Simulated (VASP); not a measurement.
# Ga3Cu (Pm-3m) in VASP: further runs

Ga3Cu is run at these levels: r2SCAN; tasks: single point.

Everything below comes from runs of VASP 6.6.1. Logs are shortened: lines on timing, memory, paths and dates and some standing lists are left out, and cuts for length are marked.

## Step 1: The cell of the first run

Symmetry: Pm-3m, No. 221, cubic system. The conventional cell has a = 3.925 Å, b = 3.925 Å, c = 3.925 Å, α = 90.00°, β = 90.00°, γ = 90.00°. Ga (site symmetry 4/mmm) has 8 Ga at 2.78 Å and 4 Cu at 2.78 Å within 3.7 Å. Within 3.7 Å of Cu (site symmetry m-3m) lie 12 Ga at 2.78 Å.

## Step 2: Single point, r2SCAN

POSCAR

```
Ga3Cu
1.0
    3.9250930551      0.0000000000      0.0000000000
    0.0000000000      3.9250930551      0.0000000000
    0.0000000000      0.0000000000      3.9250930551
Ga Cu
3 1
Direct
    0.0000000000      0.5000000000      0.5000000000
    0.5000000000      0.0000000000      0.5000000000
    0.5000000000      0.5000000000      0.0000000000
    0.0000000000      0.0000000000      0.0000000000
```

INCAR.step1

```
ALGO = Normal ; EDIFF = 1E-4
ENCUT = 520 ; GGA = PE
ISMEAR = -1 ; LASPH = T
LCHARG = F ; LREAL = F
LWAVE = T ; NBANDS = 33
NELM = 100 ; PREC = Accurate
SIGMA = 0.1
```

INCAR.step2

```
ALGO = Normal ; EDIFF = 1E-6
ENCUT = 520 ; ISIF = 2
ISMEAR = -1 ; ISTART = 1
LASPH = T ; LCHARG = T
LELF = T ; LMIXTAU = T
LREAL = F ; LVHAR = T
LWAVE = F ; METAGGA = R2SCAN
NBANDS = 33 ; NELM = 100
PREC = Accurate ; SIGMA = 0.1
```

KPOINTS

```
k-points
0
Gamma
  11 11 11
```

Potentials or basis: VASP PAW PBE potentials, release 64 (Ga_d, Cu).

On the command line:

```bash
$ cat potpaw_PBE.64/Ga_d/POTCAR potpaw_PBE.64/Cu/POTCAR > POTCAR
$ cp INCAR.step1 INCAR
$ mpirun -np 1 vasp_std > vasp.out
$ cp INCAR.step2 INCAR
$ mpirun -np 1 vasp_std > vasp.out
```

OUTCAR:

```text
EDIFF = 1E-6
   ENCUT = 520
   ISIF = 2
   ISMEAR = -1
   ISTART = 1
   LASPH = T
   LREAL = F
   METAGGA = R2SCAN
   NELM = 100
   PREC = Accurate

 ion  position               nearest neighbor table
   1  0.000  0.500  0.500-   2 2.78   3 2.78   4 2.78   3 2.78   4 2.78   2 2.78   4 2.78   4 2.78
                             2 2.78   3 2.78   3 2.78   2 2.78
   2  0.500  0.000  0.500-   1 2.78   3 2.78   4 2.78   3 2.78   4 2.78   1 2.78   3 2.78   3 2.78
                             1 2.78   4 2.78   4 2.78   1 2.78
   3  0.500  0.500  0.000-   1 2.78   2 2.78   4 2.78   1 2.78   2 2.78   2 2.78   4 2.78   2 2.78
                             1 2.78   4 2.78   1 2.78   4 2.78
   4  0.000  0.000  0.000-   1 2.78   2 2.78   3 2.78   1 2.78   2 2.78   1 2.78   3 2.78   1 2.78
                             2 2.78   3 2.78   2 2.78   3 2.78

  LATTYP: Found a simple cubic cell.
 ALAT       =     3.9250930551

  Lattice vectors:

 A1 = (   3.9250930551,   0.0000000000,   0.0000000000)
 A2 = (   0.0000000000,   3.9250930551,   0.0000000000)
 A3 = (   0.0000000000,   0.0000000000,   3.9250930551)

Analysis of symmetry for initial positions (statically):
=====================================================================
 Subroutine PRICEL returns:
 Original cell was already a primitive cell.

 Routine SETGRP: Setting up the symmetry group for a
 simple cubic supercell.

 Subroutine GETGRP returns: Found 48 space group operations
 (whereof 48 operations were pure point group operations)
 out of a pool of 48 trial point group operations.

The static configuration has the point symmetry O_h .

Analysis of symmetry for dynamics (positions and initial velocities):
=====================================================================
 Subroutine PRICEL returns:
 Original cell was already a primitive cell.

 Routine SETGRP: Setting up the symmetry group for a
 simple cubic supercell.

 Subroutine GETGRP returns: Found 48 space group operations
 (whereof 48 operations were pure point group operations)
 out of a pool of 48 trial point group operations.

The dynamic configuration has the point symmetry O_h .

 Subroutine INISYM returns: Found 48 space group operations
 (whereof 48 operations are pure point group operations),
 and found     1 'primitive' translations

----------------------------------------------------------------------------------------

                                     Primitive cell

  volume of cell :      60.4714
[... 93 lines left out ...]
   EDIFF  = 0.1E-05   stopping-criterion for ELM
   LREAL  =      F    real-space projection
   EDIFFG = 0.1E-04   stopping-criterion for IOM
   NSW    =      0    number of steps for IOM
   IBRION =     -1    ionic relax: 0-MD 1-quasi-New 2-CG
   NFREE  =      0    steps in history (QN), initial steepest desc. (CG)
   ISIF   =      2    stress and relaxation
   ISYM   =      2    0-nonsym 1-usesym 2-fastsym
   POTIM  = 0.5000    time-step for ionic-motion
   TEBEG  =    0.0;   TEEND  =   0.0 temperature during run
   PSTRESS=    0.0 pullay stress
   NELECT =      50.0000    total number of electrons
   NUPDOWN=      -1.0000    fix difference up-down
   EMIN   =  10.00;   EMAX   =-10.00  energy-range for DOS
   EFERMI =   0.00;   METHOD = LEGACY
   ISMEAR =    -1;   SIGMA  =   0.10  broadening in eV -4-tet -1-fermi 0-gaus
   EFERMI_NEDOS =   21; number of points for ismear=-14 and -15
   IALGO  =     38    algorithm
   IMIX   =      4    mixing-type and parameters
     AMIX     =   0.40;   BMIX     =  1.00
     AMIX_MAG =   1.60;   BMIX_MAG =  1.00
  volume/ion in A,a.u.               =      15.12       102.02
  Fermi-wavevector in a.u.,A,eV,Ry     =   1.536555  2.903669 32.123387  2.361002
  Thomas-Fermi vector in A             =   2.643188
   LORBIT       =      0    0 simple, 1 ext, 2 COOP (PROOUT), +10 PAW based schemes
   METAGGA = R2SCAN    functional components
   LHFCALC =     F    Hartree Fock is set to
   AEXX    =    0.0000 exact exchange contribution
   IVDW    =     0    specifies the selected vdW correction
   LEPSILON=     F    determine dielectric tensor
   LRPA    =     F    only Hartree local field effects (RPA)
 non-spin polarized calculation
  energy-cutoff  :      520.00
  volume of cell :       60.47
 maximum number of plane-waves:      1647
 NGX is ok and might be reduce to    30
   NGX = 15   NGY = 15   NGZ = 15

 number of electron      49.9999990 magnetization

 Free energy of the ion-electron system (eV)
  ---------------------------------------------------
  ext. energy  EPLUGINS =         0.00000000
  ---------------------------------------------------
  free energy    TOTEN  =       -44.66402416 eV

  energy without entropy =      -44.61391241  energy(sigma->0) =      -44.63896828

 E-fermi :   7.2787     XC(G=0): -13.2150

 val. band max:        7.2565530821   @ k =   0.4545   0.3636   0.1818
 cond. band min:       7.2792759514   @ k =   0.2727   0.2727   0.2727
 fundamental gap:      0.0227228693
 Fermi energy:         7.2786877606

 k-point     1 :       0.0000    0.0000    0.0000
  band No.  band energies     occupation
      1      -8.7859      2.00000
      2      -8.7410      2.00000
      3      -8.7410      2.00000
      4      -8.7410      2.00000
      5      -8.5790      2.00000
      6      -8.5790      2.00000
[... 853 lines left out ...]
     32      13.6575      0.00000
     33      15.5127      0.00000

 [... further k-points ...]

------------------------ aborting loop because EDIFF is reached ----------------------------------------

  FORCE on cell =-STRESS in cart. coord.  units (eV):
  Direction    XX          YY          ZZ          XY          YZ          ZX
  --------------------------------------------------------------------------------------
  -------------------------------------------------------------------------------------
  Total        0.6644426      0.6644426      0.6644426     -0.0000000     -0.0000000     -0.0000000
  in kB       17.6042751     17.6042751     17.6042751     -0.0000000     -0.0000000     -0.0000000
  external PRESSURE =      17.6042751 kB  Pullay stress =       0.0000000 kB

 VOLUME and BASIS-vectors are now :
 -----------------------------------------------------------------------------
  energy-cutoff  :      520.00
  volume of cell :       60.47
      direct lattice vectors                 reciprocal lattice vectors
     3.925093055  0.000000000  0.000000000     0.254771030  0.000000000  0.000000000
     0.000000000  3.925093055  0.000000000     0.000000000  0.254771030  0.000000000
     0.000000000  0.000000000  3.925093055     0.000000000  0.000000000  0.254771030

 POSITION                                       TOTAL-FORCE (eV/Angst)
 -----------------------------------------------------------------------------------
      0.00000      1.96255      1.96255         0.000000      0.000000      0.000000
      1.96255      0.00000      1.96255         0.000000      0.000000      0.000000
      1.96255      1.96255      0.00000         0.000000      0.000000      0.000000
      0.00000      0.00000      0.00000         0.000000      0.000000      0.000000
 -----------------------------------------------------------------------------------
    total drift:                                0.000000      0.000000     -0.000000

  FREE ENERGIE OF THE ION-ELECTRON SYSTEM (eV)
  ---------------------------------------------------
  free  energy   TOTEN  =       -44.6640241577 eV

  energy  without entropy=      -44.6139124122  energy(sigma->0) =      -44.63896828
```

Wall time 11 min (1 thread of Intel Xeon 8259CL, shared host); peak memory 0.23 GiB.

What came out:

* Free energy: -44.6640 eV
* Pressure: 1.8 GPa
* Band gap on the k mesh: zero (bands 25 and 26 overlap by 4.13 eV)

Levels at points of the mesh, in eV from the Fermi level:
```csv
k point,band 22,band 23,band 24,band 25,band 26,band 27,band 28,band 29
"(0.00, 0.00, 0.00)",-2.83,-2.83,-2.83,-0.41,-0.41,1.12,6.28,6.28
```

Caveat: the PAW data sets were made with another functional, which shifts forces and pressure a little.

## Step 3: Single point, r2SCAN

This run uses another cell than the first one, of 15.43 Å³/atom.

POSCAR

```
Ga3Cu
1.0
    3.9516147586      0.0000000000      0.0000000000
    0.0000000000      3.9516147586      0.0000000000
    0.0000000000      0.0000000000      3.9516147586
Ga Cu
3 1
Direct
    0.0000000000      0.5000000000      0.5000000000
    0.5000000000      0.0000000000      0.5000000000
    0.5000000000      0.5000000000      0.0000000000
    0.0000000000      0.0000000000      0.0000000000
```

INCAR.step1

```
PREC = Accurate
ENCUT = 520
ISMEAR = -1
SIGMA = 0.1
LREAL = False
LASPH = True
NELM = 100
NBANDS = 33
GGA = PE
ALGO = Normal
EDIFF = 1E-4
LWAVE = True
LCHARG = False
```

INCAR.step2

```
PREC = Accurate
ENCUT = 520
EDIFF = 1E-6
ISMEAR = -1
SIGMA = 0.1
LREAL = False
LASPH = True
NELM = 100
ALGO = Normal
ISIF = 2
LWAVE = False
LCHARG = False
METAGGA = R2SCAN
LMIXTAU = True
NBANDS = 33
ISTART = 1
```

KPOINTS

```
Automatic mesh
0
Gamma
  10 10 10
```

Potentials or basis: VASP PAW PBE potentials, release 64 (Ga_d, Cu).

On the command line:

```bash
$ cat potpaw_PBE.64/Ga_d/POTCAR potpaw_PBE.64/Cu/POTCAR > POTCAR
$ cp INCAR.step1 INCAR
$ mpirun -np 1 vasp_std > vasp.out
$ cp INCAR.step2 INCAR
$ mpirun -np 1 vasp_std > vasp.out
```

Run time: 9.8 min. Hardware: 1 thread of Intel Xeon 8259CL, shared host; peak memory 0.24 GiB.

It converged, with:

* Free energy: -44.6705 eV
* Pressure: 0.1 GPa
* Band gap on the k mesh: zero (bands 25 and 26 overlap by 4.46 eV)

Levels at points of the mesh, in eV from the Fermi level:
| k point | band 23 | band 24 | band 25 | band 26 | band 27 | band 28 |
| --- | --- | --- | --- | --- | --- | --- |
| (0.00, 0.00, 0.00) | -2.72 | -2.72 | -0.44 | -0.44 | 1.15 | 6.23 |
| (0.50, 0.00, 0.00) | -0.30 | 0.42 | 0.42 | 0.89 | 0.89 | 2.41 |
| (0.50, 0.50, 0.00) | -2.97 | -2.80 | 2.30 | 3.12 | 3.39 | 3.39 |
| (0.50, 0.50, 0.50) | -3.10 | -3.10 | -2.16 | -2.16 | -2.16 | -1.14 |

Caveat: the PAW data sets were made with another functional, which shifts forces and pressure a little.

## Step 4: Single point, r2SCAN

This run uses another cell than the first one, of 15.73 Å³/atom.

POSCAR

```
Ga3Cu
1.0
    3.9777851555      0.0000000000      0.0000000000
    0.0000000000      3.9777851555      0.0000000000
    0.0000000000      0.0000000000      3.9777851555
Ga Cu
3 1
Direct
    0.0000000000      0.5000000000      0.5000000000
    0.5000000000      0.0000000000      0.5000000000
    0.5000000000      0.5000000000      0.0000000000
    0.0000000000      0.0000000000      0.0000000000
```

INCAR.step1

```
SYSTEM = Ga3Cu
PREC = Accurate
ENCUT = 520
ISMEAR = -1
SIGMA = 0.1
LREAL = .False.
LASPH = .True.
NELM = 60
NBANDS = 33
GGA = PE
ALGO = Normal
EDIFF = 1E-4
LWAVE = .True.
LCHARG = .False.
```

INCAR.step2

```
SYSTEM = Ga3Cu
PREC = Accurate
ENCUT = 520
EDIFF = 1E-6
ISMEAR = -1
SIGMA = 0.1
LREAL = .False.
LASPH = .True.
NELM = 60
ALGO = Normal
ISIF = 2
LWAVE = .False.
LCHARG = .False.
METAGGA = R2SCAN
LMIXTAU = .True.
NBANDS = 33
ISTART = 1
```

KPOINTS

```
regular mesh
0
Gamma
  10 10 10
  0 0 0
```

On the command line:

```bash
$ cat potpaw_PBE.64/Ga_d/POTCAR potpaw_PBE.64/Cu/POTCAR > POTCAR
$ cp INCAR.step1 INCAR
$ mpirun -np 1 vasp_std > vasp.out
$ cp INCAR.step2 INCAR
$ mpirun -np 1 vasp_std > vasp.out
```

Run time: 11 min. Hardware: 1 thread of Intel Xeon 8259CL, shared host; peak memory 0.24 GiB.

Results (log left out):

```
Free energy            : -44.6652 eV
Pressure               : -1.4 GPa
Band gap on the k mesh : zero (bands 25 and 26 overlap by 4.44 eV)
```

Levels at points of the mesh, in eV from the Fermi level:
| k point | band 23 | band 24 | band 25 | band 26 | band 27 | band 28 |
| --- | --- | --- | --- | --- | --- | --- |
| (0.00, 0.00, 0.00) | -2.63 | -2.63 | -0.49 | -0.49 | 1.16 | 6.17 |
| (0.50, 0.00, 0.00) | -0.38 | 0.44 | 0.44 | 0.93 | 0.93 | 2.39 |
| (0.50, 0.50, 0.00) | -2.90 | -2.73 | 2.31 | 3.05 | 3.37 | 3.37 |
| (0.50, 0.50, 0.50) | -3.02 | -3.02 | -2.13 | -2.13 | -2.13 | -1.11 |

Caveat: the PAW data sets were made with another functional, which shifts forces and pressure a little.

## Step 5: Summary

| cell | k mesh | gap on the mesh (eV) | pressure (GPa) |
| --- | --- | --- | --- |
| a = 3.925 Å, 4 atoms | 11 × 11 × 11 | none | 1.8 |
| a = 3.952 Å, 4 atoms | 10 × 10 × 10 | none | 0.1 |
| a = 3.978 Å, 4 atoms | 10 × 10 × 10 | none | -1.4 |

Alike in all rows: task single point; level r2SCAN; potentials or basis VASP PAW PBE potentials, release 64 (Ga_d, Cu); no spin polarisation; cutoff (eV) 520; smearing fermi-dirac 0.1 eV.

Caveats: the PAW data sets were made with another functional, which shifts forces and pressure a little.

Absolute energies hang on the potentials; compare differences alone.

The gap in the log of VASP goes by the Fermi energy; the results here count the filled bands.